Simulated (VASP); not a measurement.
# KTiO2F (P4/mmm) in VASP: single point with PBEsol

Aim: the single point of KTiO2F with PBEsol.

Program: VASP 6.6.1. These are calculated values, not measurements. Logs are shortened: lines on timing, memory, paths and dates and some standing lists are left out, and cuts for length are marked.

### 1 Starting point

The structure is tetragonal, space group P4/mmm (No. 123). Conventional cell: a = 3.876 Å, b = 3.876 Å, c = 4.185 Å, α = 90.00°, β = 90.00°, γ = 90.00°. K (site symmetry 4/mmm) has 4 F at 2.74 Å and 8 O at 2.85 Å as nearest neighbours. Ti (site symmetry 4/mmm) has 4 O at 1.94 Å and 2 F at 2.09 Å as nearest neighbours. O (site symmetry mmm) is surrounded by 2 Ti at 1.94 Å. Around F (site symmetry 4/mmm) lie 2 Ti at 2.09 Å.

The cell comes from a database or a generator and needn't be the stable form of this composition.

### 2 Single point, PBEsol

Contents of INCAR:

```
PREC = Accurate
ENCUT = 520
EDIFF = 1E-7
ISMEAR = 0
SIGMA = 0.01
LREAL = False
LASPH = True
NELM = 100
ALGO = Normal
ISIF = 2
LWAVE = False
LCHARG = True
GGA = PS
LELF = True
LVHAR = True
NBANDS = 28
```

Contents of KPOINTS:

```
Automatic mesh
0
Gamma
  4 4 3
  0.5 0.5 0
```

Contents of POSCAR:

```
KTiO2F
1.0
    3.8755140000      0.0000000000      0.0000000000
    0.0000000000      3.8755140000      0.0000000000
    0.0000000000      0.0000000000      4.1848040000
K Ti O F
1 1 2 1
Direct
    0.0000000000      0.0000000000      0.0000000000
    0.5000000000      0.5000000000      0.5000000000
    0.5000000000      0.0000000000      0.5000000000
    0.0000000000      0.5000000000      0.5000000000
    0.5000000000      0.5000000000      0.0000000000
```

Potentials or basis: VASP PAW PBE potentials, release 64 (K_sv, Ti_sv, O, F).

Command:

```
cat potpaw_PBE.64/K_sv/POTCAR potpaw_PBE.64/Ti_sv/POTCAR potpaw_PBE.64/O/POTCAR potpaw_PBE.64/F/POTCAR > POTCAR
mpirun -np 1 vasp_std > vasp.out
```

OUTCAR:

```text
PREC = Accurate
   ENCUT = 520
   EDIFF = 1E-7
   ISMEAR = 0
   LREAL = False
   LASPH = True
   NELM = 100
   ISIF = 2
   GGA = PS

 ion  position               nearest neighbor table
   1  0.000  0.000  0.000-   5 2.74   5 2.74   5 2.74   5 2.74   4 2.85   4 2.85   4 2.85   4 2.85
                             3 2.85   3 2.85   3 2.85   3 2.85
   2  0.500  0.500  0.500-   3 1.94   4 1.94   3 1.94   4 1.94   5 2.09   5 2.09
   3  0.500  0.000  0.500-   2 1.94   2 1.94   1 2.85   1 2.85   1 2.85   1 2.85
   4  0.000  0.500  0.500-   2 1.94   2 1.94   1 2.85   1 2.85   1 2.85   1 2.85
   5  0.500  0.500  0.000-   2 2.09   2 2.09   1 2.74   1 2.74   1 2.74   1 2.74

  LATTYP: Found a simple tetragonal cell.
 ALAT       =     3.8755140000
 C/A-ratio  =     1.0798061883

  Lattice vectors:

 A1 = (   3.8755140000,   0.0000000000,   0.0000000000)
 A2 = (   0.0000000000,   3.8755140000,   0.0000000000)
 A3 = (   0.0000000000,   0.0000000000,   4.1848040000)

Analysis of symmetry for initial positions (statically):
=====================================================================
 Subroutine PRICEL returns:
 Original cell was already a primitive cell.

 Routine SETGRP: Setting up the symmetry group for a
 simple tetragonal supercell.

 Subroutine GETGRP returns: Found 16 space group operations
 (whereof 16 operations were pure point group operations)
 out of a pool of 16 trial point group operations.

The static configuration has the point symmetry D_4h.

Analysis of symmetry for dynamics (positions and initial velocities):
=====================================================================
 Subroutine PRICEL returns:
 Original cell was already a primitive cell.

 Routine SETGRP: Setting up the symmetry group for a
 simple tetragonal supercell.

 Subroutine GETGRP returns: Found 16 space group operations
 (whereof 16 operations were pure point group operations)
 out of a pool of 16 trial point group operations.

The dynamic configuration has the point symmetry D_4h.

 Subroutine INISYM returns: Found 16 space group operations
 (whereof 16 operations are pure point group operations),
 and found     1 'primitive' translations

----------------------------------------------------------------------------------------

                                     Primitive cell

  volume of cell :      62.8541

  direct lattice vectors                    reciprocal lattice vectors
     3.875514000  0.000000000  0.000000000     0.258030290  0.000000000  0.000000000
     0.000000000  3.875514000  0.000000000     0.000000000  0.258030290  0.000000000
     0.000000000  0.000000000  4.184804000     0.000000000  0.000000000  0.238959817

  length of vectors
     3.875514000  3.875514000  4.184804000     0.258030290  0.258030290  0.238959817

  position of ions in fractional coordinates (direct lattice)
     0.000000000  0.000000000  0.000000000
     0.500000000  0.500000000  0.500000000
     0.500000000  0.000000000  0.500000000
     0.000000000  0.500000000  0.500000000
     0.500000000  0.500000000  0.000000000

  ion indices of the primitive-cell ions
   primitive index   ion index
                 1           1
                 2           2
                 3           3
                 4           4
                 5           5

----------------------------------------------------------------------------------------

 KPOINTS: Automatic mesh

Automatic generation of k-mesh.
 Grid dimensions read from file:
 generate k-points for:    4    4    3

 Generating k-lattice:

  Cartesian coordinates                     Fractional coordinates (reciprocal lattice)
     0.064507572  0.000000000  0.000000000     0.250000000  0.000000000  0.000000000
     0.000000000  0.064507572  0.000000000     0.000000000  0.250000000  0.000000000
     0.000000000  0.000000000  0.079653272     0.000000000  0.000000000  0.333333333

  Length of vectors
     0.064507572  0.064507572  0.079653272

  Shift w.r.t. Gamma in fractional coordinates (k-lattice)
     0.500000000  0.500000000  0.000000000

 Subroutine IBZKPT returns following result:
 ===========================================

 Found      6 irreducible k-points:

 Following reciprocal coordinates:
            Coordinates               Weight
  0.125000  0.125000  0.000000      4.000000
  0.375000  0.125000  0.000000      8.000000
  0.375000  0.375000  0.000000      4.000000
  0.125000  0.125000  0.333333      8.000000
  0.375000  0.125000  0.333333     16.000000
  0.375000  0.375000  0.333333      8.000000
   k-points           NKPTS =      6   k-points in BZ     NKDIM =      6   number of bands    NBANDS=     28
   number of dos      NEDOS =    301   number of ions     NIONS =      5
   total plane-waves  NPLWV =  28800
   dimension x,y,z NGX =    30 NGY =   30 NGZ =   32
   dimension x,y,z NGXF=    60 NGYF=   60 NGZF=   64
   ions per type =               1   1   2   1
   NGX,Y,Z   is equivalent  to a cutoff of  12.87, 12.87, 12.71 a.u.
   NGXF,Y,Z  is equivalent  to a cutoff of  25.74, 25.74, 25.42 a.u.
 SYSTEM =  unknown system
   PREC   = accura    normal or accurate (medium, high low for compatibility)
   ISTART =      0    job   : 0-new  1-cont  2-samecut
   ICHARG =      2    charge: 1-file 2-atom 10-const
   ISPIN  =      1    spin polarized calculation?
   LNONCOLLINEAR =      F non collinear calculations
   LSORBIT =      F    spin-orbit coupling
   LASPH  =      T    aspherical Exc in radial PAW
   ENCUT  =  520.0 eV  38.22 Ry    6.18 a.u.   7.21  7.21  7.78*2*pi/ulx,y,z
   NELM   =    100;   NELMIN=  2; NELMDL= -5     # of ELM steps
   EDIFF  = 0.1E-06   stopping-criterion for ELM
   LREAL  =      F    real-space projection
   EDIFFG = 0.1E-05   stopping-criterion for IOM
   NSW    =      0    number of steps for IOM
   IBRION =     -1    ionic relax: 0-MD 1-quasi-New 2-CG
   NFREE  =      0    steps in history (QN), initial steepest desc. (CG)
   ISIF   =      2    stress and relaxation
   ISYM   =      2    0-nonsym 1-usesym 2-fastsym
   POTIM  = 0.5000    time-step for ionic-motion
   TEBEG  =    0.0;   TEEND  =   0.0 temperature during run
   PSTRESS=    0.0 pullay stress
   NELECT =      40.0000    total number of electrons
   NUPDOWN=      -1.0000    fix difference up-down
   EMIN   =  10.00;   EMAX   =-10.00  energy-range for DOS
   EFERMI =   0.00;   METHOD = LEGACY
   ISMEAR =     0;   SIGMA  =   0.01  broadening in eV -4-tet -1-fermi 0-gaus
   EFERMI_NEDOS =   21; number of points for ismear=-14 and -15
   IALGO  =     38    algorithm
   IMIX   =      4    mixing-type and parameters
     AMIX     =   0.40;   BMIX     =  1.00
     AMIX_MAG =   1.60;   BMIX_MAG =  1.00
  volume/ion in A,a.u.               =      12.57        84.83
  Fermi-wavevector in a.u.,A,eV,Ry     =   1.408154  2.661026 26.978973  1.982899
  Thomas-Fermi vector in A             =   2.530341
   LORBIT       =      0    0 simple, 1 ext, 2 COOP (PROOUT), +10 PAW based schemes
   GGA     = PS    functional components
   LHFCALC =     F    Hartree Fock is set to
   AEXX    =    0.0000 exact exchange contribution
   IVDW    =     0    specifies the selected vdW correction
   LEPSILON=     F    determine dielectric tensor
   LRPA    =     F    only Hartree local field effects (RPA)
 non-spin polarized calculation
 Gauss-broadening in eV      SIGMA  =   0.01
  energy-cutoff  :      520.00
  volume of cell :       62.85
 maximum number of plane-waves:      1695
 NGX is ok and might be reduce to    30
   NGX = 15   NGY = 15   NGZ = 15

 number of electron      40.0000011 magnetization

 Free energy of the ion-electron system (eV)
  ---------------------------------------------------
  ext. energy  EPLUGINS =         0.00000000
  ---------------------------------------------------
  free energy    TOTEN  =       -36.10746148 eV

  energy without entropy =      -36.10746148  energy(sigma->0) =      -36.10746148

 E-fermi :   2.8115     XC(G=0): -10.7673

 val. band max:        2.7229442387   @ k =   0.3750   0.3750   0.0000
 cond. band min:       4.2039284613   @ k =   0.1250   0.1250   0.0000
 fundamental gap:      1.4809842225
 Fermi energy:         2.8115189994

 k-point     1 :       0.1250    0.1250    0.0000
  band No.  band energies     occupation
      1     -54.3764      2.00000
      2     -30.9073      2.00000
      3     -30.6077      2.00000
      4     -30.6074      2.00000
      5     -25.1462      2.00000
      6     -20.8168      2.00000
[... 20 lines left out ...]
     27      10.2061      0.00000
     28      10.9216      0.00000

 k-point     2 :       0.3750    0.1250    0.0000
  band No.  band energies     occupation
      1     -54.3753      2.00000
      2     -30.9053      2.00000
      3     -30.6582      2.00000
      4     -30.6055      2.00000
      5     -25.1170      2.00000
      6     -20.8390      2.00000
[... 20 lines left out ...]
     27      11.6587      0.00000
     28      11.9642      0.00000

 k-point     3 :       0.3750    0.3750    0.0000
  band No.  band energies     occupation
      1     -54.3741      2.00000
      2     -30.9034      2.00000
      3     -30.6558      2.00000
      4     -30.6555      2.00000
      5     -25.0994      2.00000
      6     -20.8273      2.00000
[... 20 lines left out ...]
     27      12.5270      0.00000
     28      12.6014      0.00000

 k-point     4 :       0.1250    0.1250    0.3333
  band No.  band energies     occupation
      1     -54.3758      2.00000
      2     -30.9552      2.00000
      3     -30.6068      2.00000
      4     -30.6065      2.00000
      5     -25.1338      2.00000
      6     -20.6221      2.00000
[... 20 lines left out ...]
     27      11.0533      0.00000
     28      11.8849      0.00000

 k-point     5 :       0.3750    0.1250    0.3333
  band No.  band energies     occupation
      1     -54.3747      2.00000
      2     -30.9527      2.00000
      3     -30.6570      2.00000
      4     -30.6047      2.00000
      5     -25.1095      2.00000
      6     -20.6431      2.00000
[... 20 lines left out ...]
     27      11.8239      0.00000
     28      12.3496      0.00000

 k-point     6 :       0.3750    0.3750    0.3333
  band No.  band energies     occupation
      1     -54.3735      2.00000
      2     -30.9505      2.00000
      3     -30.6548      2.00000
      4     -30.6545      2.00000
      5     -25.0927      2.00000
      6     -20.6327      2.00000
[... 20 lines left out ...]
     27      11.5441      0.00000
     28      11.7160      0.00000

------------------------ aborting loop because EDIFF is reached ----------------------------------------

  FORCE on cell =-STRESS in cart. coord.  units (eV):
  Direction    XX          YY          ZZ          XY          YZ          ZX
  --------------------------------------------------------------------------------------
  -------------------------------------------------------------------------------------
  Total       -1.8989365     -1.8989365     -1.6014226      0.0000000      0.0000000      0.0000000
  in kB      -48.4046715    -48.4046715    -40.8209209      0.0000000      0.0000000      0.0000000
  external PRESSURE =     -45.8767546 kB  Pullay stress =       0.0000000 kB

 VOLUME and BASIS-vectors are now :
 -----------------------------------------------------------------------------
  energy-cutoff  :      520.00
  volume of cell :       62.85
      direct lattice vectors                 reciprocal lattice vectors
     3.875514000  0.000000000  0.000000000     0.258030290  0.000000000  0.000000000
     0.000000000  3.875514000  0.000000000     0.000000000  0.258030290  0.000000000
     0.000000000  0.000000000  4.184804000     0.000000000  0.000000000  0.238959817

 POSITION                                       TOTAL-FORCE (eV/Angst)
 -----------------------------------------------------------------------------------
      0.00000      0.00000      0.00000         0.000000      0.000000      0.000000
      1.93776      1.93776      2.09240         0.000000      0.000000      0.000000
      1.93776      0.00000      2.09240         0.000000      0.000000      0.000000
      0.00000      1.93776      2.09240         0.000000      0.000000      0.000000
      1.93776      1.93776      0.00000         0.000000      0.000000      0.000000
 -----------------------------------------------------------------------------------
    total drift:                                0.000000      0.000000     -0.000000

  FREE ENERGIE OF THE ION-ELECTRON SYSTEM (eV)
  ---------------------------------------------------
  free  energy   TOTEN  =       -36.1074614804 eV

  energy  without entropy=      -36.1074614804  energy(sigma->0) =      -36.10746148
```

Run time: 10 s. Hardware: 1 thread of AMD EPYC 9R45 (Zen 5), shared host; peak memory 0.14 GiB.

What came out:

```
Free energy            : -36.1075 eV
Pressure               : -4.6 GPa
Band gap on the k mesh : 1.48 eV, indirect (least direct gap 2.16 eV)
```

Caveat: the k mesh is coarse (spacing up to 0.50 Å⁻¹), so the values aren't converged; the PAW data sets were made with another functional, which shifts forces and pressure a little. PBEsol gaps usually lie below the measured ones, often by a third to a half.
